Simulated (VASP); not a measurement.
# NiPt (P4/mmm) in VASP: single point with BLYP+D3(BJ)

Aim: the single point of NiPt with BLYP+D3(BJ).

All numbers are computed with VASP 6.6.1; they aren't measurements. Logs are shortened: lines on timing, memory, paths and dates and some standing lists are left out, and cuts for length are marked.

### Step 1. The cell of the first run

Symmetry: P4/mmm, No. 123, tetragonal system. The conventional cell has a = 2.709 Å, b = 2.709 Å, c = 3.574 Å, α = 90.00°, β = 90.00°, γ = 90.00°. Ni (site symmetry 4/mmm) has 8 Pt at 2.62 Å and 6 Ni at 2.71 to 3.57 Å within 3.6 Å. Within 3.6 Å of Pt (site symmetry 4/mmm) lie 8 Ni at 2.62 Å and 6 Pt at 2.71 to 3.57 Å.

### Step 2. Single point, BLYP+D3(BJ), collinear spin, ferromagnetic start

The input, INCAR:

```
SYSTEM = NiPt
PREC     = Accurate       ! precision mode
ENCUT    = 690            ! plane-wave cutoff, eV
EDIFF    = 1E-6           ! SCF threshold, eV
ISMEAR   = -1             ! smearing method
SIGMA    = 0.1            ! smearing width, eV
LREAL    = .False.        ! projectors in reciprocal space
LASPH    = .True.         ! aspherical terms in the spheres
NELM     = 200            ! most SCF steps
ALGO     = Normal         ! electronic algorithm
ISIF     = 2              ! what is computed and relaxed
LWAVE    = .False.        ! write WAVECAR
LCHARG   = .False.        ! write CHGCAR
ISPIN    = 2              ! spin polarisation
MAGMOM   = 1.5 0          ! initial moments
LORBIT   = 11             ! projections on sites
LMAXMIX  = 4              ! l up to which the mixer works
GGA      = B5             ! functional
ALDAX    = 1.0          
AGGAX    = 1.0          
AGGAC    = 1.0          
ALDAC    = 0.0          
IVDW     = 12             ! dispersion correction
VDW_S6   = 1.0          
VDW_S8   = 2.6996       
VDW_A1   = 0.4298       
VDW_A2   = 4.2359       
NBANDS   = 29             ! bands
GGA_COMPAT= .False.
```

The input, KPOINTS:

```
regular mesh
0
Gamma
  11 11 8
  0 0 0
```

The input, POSCAR:

```
NiPt
1.0
    2.7091663820      0.0000000000      0.0000000000
    0.0000000000      2.7091663820      0.0000000000
    0.0000000000      0.0000000000      3.5736229213
Ni Pt
1 1
Direct
    0.5000000000      0.5000000000      0.5000000000
    0.0000000000      0.0000000000      0.0000000000
```

Potentials or basis: VASP PAW PBE potentials, release 64 (Ni_sv_GW, Pt_sv_GW).

Run with:

```
$ cat potpaw_PBE.64/Ni_sv_GW/POTCAR potpaw_PBE.64/Pt_sv_GW/POTCAR > POTCAR
$ mpirun -np 1 vasp_std > vasp.out
```

OUTCAR:

```text
SYSTEM = NiPt
   PREC = Accurate
   ENCUT = 690
   EDIFF = 1E-6
   ISMEAR = -1
   LREAL = .False.
   LASPH = .True.
   NELM = 200
   ISIF = 2
   ISPIN = 2
   LORBIT = 11
   GGA = B5
   IVDW = 12
 IVDW          = 12

 ion  position               nearest neighbor table
   1  0.500  0.500  0.500-   2 2.62   2 2.62   2 2.62   2 2.62   2 2.62   2 2.62   2 2.62   2 2.62

   2  0.000  0.000  0.000-   1 2.62   1 2.62   1 2.62   1 2.62   1 2.62   1 2.62   1 2.62   1 2.62

  LATTYP: Found a simple tetragonal cell.
 ALAT       =     2.7091663820
 C/A-ratio  =     1.3190858063

  Lattice vectors:

 A1 = (   2.7091663820,   0.0000000000,   0.0000000000)
 A2 = (   0.0000000000,   2.7091663820,   0.0000000000)
 A3 = (   0.0000000000,   0.0000000000,   3.5736229213)

Analysis of symmetry for initial positions (statically):
=====================================================================
 Subroutine PRICEL returns:
 Original cell was already a primitive cell.

 Routine SETGRP: Setting up the symmetry group for a
 simple tetragonal supercell.

 Subroutine GETGRP returns: Found 16 space group operations
 (whereof 16 operations were pure point group operations)
 out of a pool of 16 trial point group operations.

The static configuration has the point symmetry D_4h.

Analysis of symmetry for dynamics (positions and initial velocities):
=====================================================================
 Subroutine PRICEL returns:
 Original cell was already a primitive cell.

 Routine SETGRP: Setting up the symmetry group for a
 simple tetragonal supercell.

 Subroutine GETGRP returns: Found 16 space group operations
 (whereof 16 operations were pure point group operations)
 out of a pool of 16 trial point group operations.

The dynamic configuration has the point symmetry D_4h.

Analysis of structural, dynamic, and magnetic symmetry:
=====================================================================
 Subroutine PRICEL returns:
 Original cell was already a primitive cell.

 Routine SETGRP: Setting up the symmetry group for a
 simple tetragonal supercell.

 Subroutine GETGRP returns: Found 16 space group operations
 (whereof 16 operations were pure point group operations)
 out of a pool of 16 trial point group operations.

The overall configuration has the point symmetry D_4h.

 Subroutine INISYM returns: Found 16 space group operations
 (whereof 16 operations are pure point group operations),
 and found     1 'primitive' translations

----------------------------------------------------------------------------------------

                                     Primitive cell

  volume of cell :      26.2289

  direct lattice vectors                    reciprocal lattice vectors
     2.709166382  0.000000000  0.000000000     0.369117233  0.000000000  0.000000000
     0.000000000  2.709166382  0.000000000     0.000000000  0.369117233  0.000000000
     0.000000000  0.000000000  3.573622921     0.000000000  0.000000000  0.279828069

  length of vectors
     2.709166382  2.709166382  3.573622921     0.369117233  0.369117233  0.279828069

  position of ions in fractional coordinates (direct lattice)
     0.500000000  0.500000000  0.500000000
     0.000000000  0.000000000  0.000000000

  ion indices of the primitive-cell ions
   primitive index   ion index
                 1           1
                 2           2

----------------------------------------------------------------------------------------

 KPOINTS: regular mesh

Automatic generation of k-mesh.
 Grid dimensions read from file:
 generate k-points for:   11   11    8

 Generating k-lattice:

  Cartesian coordinates                     Fractional coordinates (reciprocal lattice)
     0.033556112  0.000000000  0.000000000     0.090909091  0.000000000  0.000000000
     0.000000000  0.033556112  0.000000000     0.000000000  0.090909091  0.000000000
     0.000000000  0.000000000  0.034978509     0.000000000  0.000000000  0.125000000

  Length of vectors
     0.033556112  0.033556112  0.034978509

  Shift w.r.t. Gamma in fractional coordinates (k-lattice)
     0.000000000  0.000000000  0.000000000

 Subroutine IBZKPT returns following result:
 ===========================================

 Found    105 irreducible k-points:

 Following reciprocal coordinates:
            Coordinates               Weight
  0.000000  0.000000  0.000000      1.000000
  0.090909  0.000000  0.000000      4.000000
  0.181818  0.000000  0.000000      4.000000
  0.272727  0.000000  0.000000      4.000000
  0.363636  0.000000  0.000000      4.000000
  0.454545  0.000000  0.000000      4.000000
[... 16 lines left out ...]
  0.090909  0.000000  0.125000      8.000000
  0.181818  0.000000  0.125000      8.000000
 [... further k-points ...]
   k-points           NKPTS =    105   k-points in BZ     NKDIM =    105   number of bands    NBANDS=     29
   number of dos      NEDOS =    301   number of ions     NIONS =      2
   total plane-waves  NPLWV =  18432
   dimension x,y,z NGX =    24 NGY =   24 NGZ =   32
   dimension x,y,z NGXF=    48 NGYF=   48 NGZF=   64
   ions per type =               1   1
   NGX,Y,Z   is equivalent  to a cutoff of  14.73, 14.73, 14.89 a.u.
   NGXF,Y,Z  is equivalent  to a cutoff of  29.45, 29.45, 29.77 a.u.
 SYSTEM =  NiPt
   PREC   = accura    normal or accurate (medium, high low for compatibility)
   ISTART =      0    job   : 0-new  1-cont  2-samecut
   ICHARG =      2    charge: 1-file 2-atom 10-const
   ISPIN  =      2    spin polarized calculation?
   LNONCOLLINEAR =      F non collinear calculations
   LSORBIT =      F    spin-orbit coupling
   LASPH  =      T    aspherical Exc in radial PAW
   ENCUT  =  690.0 eV  50.71 Ry    7.12 a.u.   5.80  5.80  7.65*2*pi/ulx,y,z
   NELM   =    200;   NELMIN=  2; NELMDL= -5     # of ELM steps
   EDIFF  = 0.1E-05   stopping-criterion for ELM
   LREAL  =      F    real-space projection
   EDIFFG = 0.1E-04   stopping-criterion for IOM
   NSW    =      0    number of steps for IOM
   IBRION =     -1    ionic relax: 0-MD 1-quasi-New 2-CG
   NFREE  =      0    steps in history (QN), initial steepest desc. (CG)
   ISIF   =      2    stress and relaxation
   ISYM   =      2    0-nonsym 1-usesym 2-fastsym
   POTIM  = 0.5000    time-step for ionic-motion
   TEBEG  =    0.0;   TEEND  =   0.0 temperature during run
   PSTRESS=    0.0 pullay stress
   NELECT =      36.0000    total number of electrons
   NUPDOWN=      -1.0000    fix difference up-down
   EMIN   =  10.00;   EMAX   =-10.00  energy-range for DOS
   EFERMI =   0.00;   METHOD = LEGACY
   ISMEAR =    -1;   SIGMA  =   0.10  broadening in eV -4-tet -1-fermi 0-gaus
   EFERMI_NEDOS =   21; number of points for ismear=-14 and -15
   IALGO  =     38    algorithm
   IMIX   =      4    mixing-type and parameters
     AMIX     =   0.40;   BMIX     =  1.00
     AMIX_MAG =   1.60;   BMIX_MAG =  1.00
  volume/ion in A,a.u.               =      13.11        88.50
  Fermi-wavevector in a.u.,A,eV,Ry     =   1.819347  3.438068 45.035624  3.310025
  Thomas-Fermi vector in A             =   2.876151
   LORBIT       =     11    0 simple, 1 ext, 2 COOP (PROOUT), +10 PAW based schemes
   GGA     = B5    functional components
   LHFCALC =     F    Hartree Fock is set to
   AEXX    =    0.0000 exact exchange contribution
   IVDW    =    12    specifies the selected vdW correction
   LEPSILON=     F    determine dielectric tensor
   LRPA    =     F    only Hartree local field effects (RPA)
 spin polarized calculation
  energy-cutoff  :      690.00
  volume of cell :       26.23
 maximum number of plane-waves:      1096
 NGX is ok and might be reduce to    24
   NGX = 11   NGY = 11   NGZ = 15

 number of electron      36.0000018 magnetization       0.5313305

 number of electron      36.0000016 magnetization      -0.7937231

 Free energy of the ion-electron system (eV)
  ---------------------------------------------------
  ext. energy  EPLUGINS =         0.00000000
  ---------------------------------------------------
  free energy    TOTEN  =       -10.77542506 eV

  energy without entropy =      -10.67282449  energy(sigma->0) =      -10.72412478

 E-fermi :   9.8831     XC(G=0): -13.2909

 val. band max:        9.8774984201   @ k =   0.4545   0.4545   0.0000
 cond. band min:       9.8833920538   @ k =   0.4545   0.3636   0.5000
 fundamental gap:      0.0058936336
 Fermi energy:         9.8831100642

 spin component 1

 k-point     1 :       0.0000    0.0000    0.0000
  band No.  band energies     occupation
      1     -92.2911      1.00000
      2     -88.1116      1.00000
      3     -53.0167      1.00000
      4     -52.9414      1.00000
      5     -52.9414      1.00000
      6     -42.4742      1.00000
[... 21 lines left out ...]
     28      32.1789      0.00000
     29      34.0376      0.00000
[... 705 lines left out ...]
 k-point    24 :       0.1818    0.0000    0.1250
  band No.  band energies     occupation
      1     -92.2906      1.00000
      2     -88.1071      1.00000
      3     -53.0153      1.00000
      4     -52.9553      1.00000
      5     -52.9406      1.00000
      6     -42.5063      1.00000
[... 21 lines left out ...]
     28      34.4495      0.00000
     29      34.5159      0.00000

 [... further k-points ...]

 spin component 2

 k-point     1 :       0.0000    0.0000    0.0000
  band No.  band energies     occupation
      1     -92.9948      1.00000
      2     -88.2597      1.00000
      3     -53.7276      1.00000
      4     -53.6079      1.00000
      5     -53.6079      1.00000
      6     -42.6627      1.00000
[... 21 lines left out ...]
     28      32.1672      0.00000
     29      34.0094      0.00000
[... 705 lines left out ...]
 k-point    24 :       0.1818    0.0000    0.1250
  band No.  band energies     occupation
      1     -92.9943      1.00000
      2     -88.2552      1.00000
      3     -53.7263      1.00000
      4     -53.6213      1.00000
      5     -53.6071      1.00000
      6     -42.6797      1.00000
[... 21 lines left out ...]
     28      34.3996      0.00000
     29      34.4581      0.00000

 [... further k-points ...]

------------------------ aborting loop because EDIFF is reached ----------------------------------------

 Edisp (eV)   -2.83230

 E8    (eV) :    -2.1079

  FORCE on cell =-STRESS in cart. coord.  units (eV):
  Direction    XX          YY          ZZ          XY          YZ          ZX
  --------------------------------------------------------------------------------------
  -------------------------------------------------------------------------------------
  Total       0.04135     0.04135     0.00539     0.00000     0.00000     0.00000
  in kB       2.52595     2.52595     0.32897     0.00000     0.00000     0.00000
  external pressure =        1.79 kB  Pullay stress =        0.00 kB

 VOLUME and BASIS-vectors are now :
 -----------------------------------------------------------------------------
  energy-cutoff  :      690.00
  volume of cell :       26.23
      direct lattice vectors                 reciprocal lattice vectors
     2.709166382  0.000000000  0.000000000     0.369117233  0.000000000  0.000000000
     0.000000000  2.709166382  0.000000000     0.000000000  0.369117233  0.000000000
     0.000000000  0.000000000  3.573622921     0.000000000  0.000000000  0.279828069

 POSITION                                       TOTAL-FORCE (eV/Angst)
 -----------------------------------------------------------------------------------
      1.35458      1.35458      1.78681         0.000000      0.000000      0.000000
      0.00000      0.00000      0.00000         0.000000      0.000000      0.000000
 -----------------------------------------------------------------------------------
    total drift:                                0.000000      0.000000     -0.000000

  FREE ENERGIE OF THE ION-ELECTRON SYSTEM (eV)
  ---------------------------------------------------
  free  energy   TOTEN  =       -13.6077250016 eV

  energy  without entropy=      -13.5051244251  energy(sigma->0) =      -13.55642471

 total charge

# of ion       s       p       d       f       tot
--------------------------------------------------
    1        2.209   6.259   7.874   0.005  16.347
    2        4.925   6.095   7.531   0.022  18.572
--------------------------------------------------
tot          7.134  12.354  15.404   0.027  34.919

 magnetization (x)

# of ion       s       p       d       f       tot
--------------------------------------------------
    1        0.000   0.003  -0.573  -0.000  -0.570
    2        0.013   0.003  -0.267   0.000  -0.251
--------------------------------------------------
tot          0.013   0.006  -0.841   0.000  -0.821
```

It took 2.6 min on 1 thread of Intel Xeon 6975P-C (Granite Rapids), shared host; peak memory 0.34 GiB.

What came out:

```yaml
Free_energy: -13.6077 eV
Pressure: 0.2 GPa
Net_moment: -0.79 μB per cell
Site_moments: Ni -0.57; Pt -0.25 μB
Valence_electrons_inside_the_program's_atomic_spheres: Ni 16.35; Pt 18.57
Dispersion_energy_per_atom: -1.416 eV
```

Stress tensor (GPa, compression positive):
```
0.25 0.00 0.00
0.00 0.25 0.00
0.00 0.00 0.03
```

Caveat: the dispersion term is far too large for a dense solid, which distorts pressure and volume; the PAW data sets were made with another functional, which shifts forces and pressure a little; spin-orbit coupling is left out, which moves the levels of the heavy elements.
